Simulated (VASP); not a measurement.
# LaTl3 (P4/mmm) in VASP: electric field gradients with PBEsol

Aim: the electric field gradients of LaTl3 with PBEsol.

Program: VASP 6.6.1. These are calculated values, not measurements. Logs are shortened: lines on timing, memory, paths and dates and some standing lists are left out, and cuts for length are marked.

## Step 1: The cell of the first run

It takes space group P4/mmm (No. 123, tetragonal). The conventional cell has a = 4.703 Å, b = 4.703 Å, c = 4.799 Å, α = 90.00°, β = 90.00°, γ = 90.00°. Within 4.4 Å of La (site symmetry 4/mmm) lie 12 Tl at 3.33 to 3.36 Å. Tl (site symmetry mmm) has 8 Tl at 3.33 to 3.36 Å and 4 La at 3.36 Å within 4.4 Å. Tl (site symmetry 4/mmm) has 4 La at 3.33 Å and 8 Tl at 3.36 Å within 4.4 Å.

## Step 2: Electric field gradients, PBEsol (equal xx and yy strain of -2 %)

The input, INCAR:

```
PREC = Accurate ; ENCUT = 520
EDIFF = 1E-8 ; ISMEAR = -1
SIGMA = 0.05 ; LREAL = False
LASPH = True ; NELM = 80
ALGO = Normal ; ISIF = 2
LWAVE = False ; LCHARG = False
GGA = PS ; LEFG = True
NBANDS = 33
```

The input, KPOINTS:

```
Automatic mesh
0
Gamma
  8 8 8
```

The input, POSCAR:

```
LaTl3
1.0
    4.7030200000      0.0000000000      0.0000000000
    0.0000000000      4.7030200000      0.0000000000
    0.0000000000      0.0000000000      4.7990000000
La Tl
1 3
Direct
    0.0000000000      0.0000000000      0.0000000000
    0.0000000000      0.5000000000      0.5000000000
    0.5000000000      0.0000000000      0.5000000000
    0.5000000000      0.5000000000      0.0000000000
```

Potentials or basis: VASP PAW PBE potentials, release 64 (La, Tl_d).

On the command line:

```bash
$ cat potpaw_PBE.64/La/POTCAR potpaw_PBE.64/Tl_d/POTCAR > POTCAR
$ mpirun -np 1 vasp_std > vasp.out
```

OUTCAR:

```text
PREC = Accurate
   ENCUT = 520
   EDIFF = 1E-8
   ISMEAR = -1
   LREAL = False
   LASPH = True
   NELM = 80
   ISIF = 2
   GGA = PS

 ion  position               nearest neighbor table
   1  0.000  0.000  0.000-   4 3.33   4 3.33   4 3.33   4 3.33   3 3.36   2 3.36   3 3.36   2 3.36
                             3 3.36   2 3.36   3 3.36   2 3.36
   2  0.000  0.500  0.500-   3 3.33   3 3.33   3 3.33   3 3.33   4 3.36   1 3.36   1 3.36   1 3.36
                             4 3.36   4 3.36   4 3.36   1 3.36
   3  0.500  0.000  0.500-   2 3.33   2 3.33   2 3.33   2 3.33   4 3.36   1 3.36   4 3.36   4 3.36
                             1 3.36   4 3.36   1 3.36   1 3.36
   4  0.500  0.500  0.000-   1 3.33   1 3.33   1 3.33   1 3.33   3 3.36   2 3.36   3 3.36   3 3.36
                             3 3.36   2 3.36   2 3.36   2 3.36

  LATTYP: Found a simple tetragonal cell.
 ALAT       =     4.7030200000
 C/A-ratio  =     1.0204081633

  Lattice vectors:

 A1 = (   4.7030200000,   0.0000000000,   0.0000000000)
 A2 = (   0.0000000000,   4.7030200000,   0.0000000000)
 A3 = (   0.0000000000,   0.0000000000,   4.7990000000)

Analysis of symmetry for initial positions (statically):
=====================================================================
 Subroutine PRICEL returns:
 Original cell was already a primitive cell.

 Routine SETGRP: Setting up the symmetry group for a
 simple tetragonal supercell.

 Subroutine GETGRP returns: Found 16 space group operations
 (whereof 16 operations were pure point group operations)
 out of a pool of 16 trial point group operations.

The static configuration has the point symmetry D_4h.

Analysis of symmetry for dynamics (positions and initial velocities):
=====================================================================
 Subroutine PRICEL returns:
 Original cell was already a primitive cell.

 Routine SETGRP: Setting up the symmetry group for a
 simple tetragonal supercell.

 Subroutine GETGRP returns: Found 16 space group operations
 (whereof 16 operations were pure point group operations)
 out of a pool of 16 trial point group operations.

The dynamic configuration has the point symmetry D_4h.

 Subroutine INISYM returns: Found 16 space group operations
 (whereof 16 operations are pure point group operations),
 and found     1 'primitive' translations

----------------------------------------------------------------------------------------

                                     Primitive cell

  volume of cell :     106.1462

  direct lattice vectors                    reciprocal lattice vectors
     4.703020000  0.000000000  0.000000000     0.212629332  0.000000000  0.000000000
     0.000000000  4.703020000  0.000000000     0.000000000  0.212629332  0.000000000
     0.000000000  0.000000000  4.799000000     0.000000000  0.000000000  0.208376745

  length of vectors
     4.703020000  4.703020000  4.799000000     0.212629332  0.212629332  0.208376745

  position of ions in fractional coordinates (direct lattice)
     0.000000000  0.000000000  0.000000000
     0.000000000  0.500000000  0.500000000
     0.500000000  0.000000000  0.500000000
     0.500000000  0.500000000  0.000000000

  ion indices of the primitive-cell ions
   primitive index   ion index
                 1           1
                 2           2
                 3           3
                 4           4

----------------------------------------------------------------------------------------

 KPOINTS: Automatic mesh

Automatic generation of k-mesh.
 Grid dimensions read from file:
 generate k-points for:    8    8    8

 Generating k-lattice:

  Cartesian coordinates                     Fractional coordinates (reciprocal lattice)
     0.026578666  0.000000000  0.000000000     0.125000000  0.000000000  0.000000000
     0.000000000  0.026578666  0.000000000     0.000000000  0.125000000  0.000000000
     0.000000000  0.000000000  0.026047093     0.000000000  0.000000000  0.125000000

  Length of vectors
     0.026578666  0.026578666  0.026047093

[... 43 lines left out ...]
 SYSTEM =  unknown system
   PREC   = accura    normal or accurate (medium, high low for compatibility)
   ISTART =      0    job   : 0-new  1-cont  2-samecut
   ICHARG =      2    charge: 1-file 2-atom 10-const
   ISPIN  =      1    spin polarized calculation?
   LNONCOLLINEAR =      F non collinear calculations
   LSORBIT =      F    spin-orbit coupling
   LASPH  =      T    aspherical Exc in radial PAW
   ENCUT  =  520.0 eV  38.22 Ry    6.18 a.u.   8.74  8.74  8.92*2*pi/ulx,y,z
   NELM   =     80;   NELMIN=  2; NELMDL= -5     # of ELM steps
   EDIFF  = 0.1E-07   stopping-criterion for ELM
   LREAL  =      F    real-space projection
   EDIFFG = 0.1E-06   stopping-criterion for IOM
   NSW    =      0    number of steps for IOM
   IBRION =     -1    ionic relax: 0-MD 1-quasi-New 2-CG
   NFREE  =      0    steps in history (QN), initial steepest desc. (CG)
   ISIF   =      2    stress and relaxation
   ISYM   =      2    0-nonsym 1-usesym 2-fastsym
   POTIM  = 0.5000    time-step for ionic-motion
   TEBEG  =    0.0;   TEEND  =   0.0 temperature during run
   PSTRESS=    0.0 pullay stress
   NELECT =      50.0000    total number of electrons
   NUPDOWN=      -1.0000    fix difference up-down
   EMIN   =  10.00;   EMAX   =-10.00  energy-range for DOS
   EFERMI =   0.00;   METHOD = LEGACY
   ISMEAR =    -1;   SIGMA  =   0.05  broadening in eV -4-tet -1-fermi 0-gaus
   EFERMI_NEDOS =   21; number of points for ismear=-14 and -15
   IALGO  =     38    algorithm
   IMIX   =      4    mixing-type and parameters
     AMIX     =   0.40;   BMIX     =  1.00
     AMIX_MAG =   1.60;   BMIX_MAG =  1.00
  volume/ion in A,a.u.               =      26.54       179.08
  Fermi-wavevector in a.u.,A,eV,Ry     =   1.273787  2.407108 22.075894  1.622532
  Thomas-Fermi vector in A             =   2.406591
   LORBIT       =      0    0 simple, 1 ext, 2 COOP (PROOUT), +10 PAW based schemes
   GGA     = PS    functional components
   LHFCALC =     F    Hartree Fock is set to
   AEXX    =    0.0000 exact exchange contribution
   IVDW    =     0    specifies the selected vdW correction
   LEPSILON=     F    determine dielectric tensor
   LRPA    =     F    only Hartree local field effects (RPA)
 non-spin polarized calculation
  energy-cutoff  :      520.00
  volume of cell :      106.15
 maximum number of plane-waves:      2881
 NGX is ok and might be reduce to    36
   NGX = 17   NGY = 17   NGZ = 17

 number of electron      49.9999998 magnetization

 Free energy of the ion-electron system (eV)
  ---------------------------------------------------
  ext. energy  EPLUGINS =         0.00000000
  ---------------------------------------------------
  free energy    TOTEN  =       -14.83377010 eV

  energy without entropy =      -14.81448789  energy(sigma->0) =      -14.82412900

 E-fermi :   8.2298     XC(G=0): -10.8770

 val. band max:        8.2061866364   @ k =   0.1250   0.1250   0.1250
 cond. band min:       8.2308865993   @ k =   0.5000   0.0000   0.3750
 fundamental gap:      0.0246999629
 Fermi energy:         8.2298152603

 k-point     1 :       0.0000    0.0000    0.0000
  band No.  band energies     occupation
      1     -24.3671      2.00000
      2      -8.1483      2.00000
      3      -8.1277      2.00000
      4      -8.1277      2.00000
      5      -3.6454      2.00000
      6      -3.6320      2.00000
[... 853 lines left out ...]
     32      10.5004      0.00000
     33      10.7183      0.00000

 [... further k-points ...]

------------------------ aborting loop because EDIFF is reached ----------------------------------------

  FORCE on cell =-STRESS in cart. coord.  units (eV):
  Direction    XX          YY          ZZ          XY          YZ          ZX
  --------------------------------------------------------------------------------------
  -------------------------------------------------------------------------------------
  Total        1.6238553      1.6238553      1.0158177      0.0000000      0.0000000      0.0000000
  in kB       24.5105760     24.5105760     15.3328167      0.0000000      0.0000000      0.0000000
  external PRESSURE =      21.4513229 kB  Pullay stress =       0.0000000 kB

 VOLUME and BASIS-vectors are now :
 -----------------------------------------------------------------------------
  energy-cutoff  :      520.00
  volume of cell :      106.15
      direct lattice vectors                 reciprocal lattice vectors
     4.703020000  0.000000000  0.000000000     0.212629332  0.000000000  0.000000000
     0.000000000  4.703020000  0.000000000     0.000000000  0.212629332  0.000000000
     0.000000000  0.000000000  4.799000000     0.000000000  0.000000000  0.208376745

 POSITION                                       TOTAL-FORCE (eV/Angst)
 -----------------------------------------------------------------------------------
      0.00000      0.00000      0.00000         0.000000      0.000000      0.000000
      0.00000      2.35151      2.39950         0.000000      0.000000      0.000000
      2.35151      0.00000      2.39950         0.000000      0.000000      0.000000
      2.35151      2.35151      0.00000         0.000000      0.000000      0.000000
 -----------------------------------------------------------------------------------
    total drift:                                0.000000      0.000000      0.000000

  FREE ENERGIE OF THE ION-ELECTRON SYSTEM (eV)
  ---------------------------------------------------
  free  energy   TOTEN  =       -14.8337701017 eV

  energy  without entropy=      -14.8144878885  energy(sigma->0) =      -14.82412900

 Electric field gradients (V/A^2)
---------------------------------------------------------------------
 ion       V_xx      V_yy      V_zz      V_xy      V_xz      V_yz
---------------------------------------------------------------------
   1      -6.340    -6.340    12.681     0.000    -0.000    -0.000
   2     267.815  -127.157  -140.659     0.000    -0.000    -0.000
   3    -127.157   267.815  -140.659     0.000    -0.000    -0.000
   4    -137.176  -137.176   274.352    -0.000     0.000    -0.000
---------------------------------------------------------------------

 Electric field gradients after diagonalization (V/A^2)
 (convention: |V_zz| > |V_xx| > |V_yy|)
----------------------------------------------------------------------
 ion       V_xx      V_yy      V_zz     asymmetry (V_yy - V_xx)/ V_zz
----------------------------------------------------------------------
   1      -6.340    -6.340    12.681       0.000
   2    -140.659  -127.157   267.815       0.050
   3    -140.659  -127.157   267.815       0.050
   4    -137.176  -137.176   274.352       0.000
----------------------------------------------------------------------

           NMR quadrupolar parameters

 Cq : quadrupolar parameter    Cq=e*Q*V_zz/h
 eta: asymmetry parameters     (V_yy - V_xx)/ V_zz
 Q  : nuclear electric quadrupole moment in mb (millibarn)
----------------------------------------------------------------------
 ion       Cq(MHz)       eta       Q (mb)
----------------------------------------------------------------------
   1       0.031       0.000       1.000
   2       0.648       0.050       1.000
   3       0.648       0.050       1.000
   4       0.663       0.000       1.000
----------------------------------------------------------------------
```

Wall time 4.4 min (1 thread of Intel Xeon Platinum 8259CL at 2.50GHz (Skylake/Cascade Lake), shared host); peak memory 0.38 GiB.

What came out:

```yaml
Free_energy: -14.8338 eV
Pressure: 2.1 GPa
Band_gap_on_the_k_mesh: zero (bands 25 and 26 overlap by 1.58 eV)
Largest_electric_field_gradient_by_atom: La +12.7; Tl +267.8, +274.4 (each value once) V/Å²
```

Electric field gradients, principal values (V/Å²):
```tsv
atom	least	middle	greatest (by size)
1 La	-6.340	-6.340	12.681
2 Tl	-127.157	-140.659	267.815
3 Tl	-127.157	-140.659	267.815
4 Tl	-137.176	-137.176	274.352
```

Caveat: the cell differs from its parent crystal (equal xx and yy strain of -2 %); without QUAD_EFG the Cq values of the log hold for a quadrupole moment of 1 mb, not for the nuclei; the PAW data sets were made with another functional, which shifts forces and pressure a little; spin-orbit coupling is left out, which moves the levels of the heavy elements.

The gap in the log of VASP goes by the Fermi energy; the results here count the filled bands.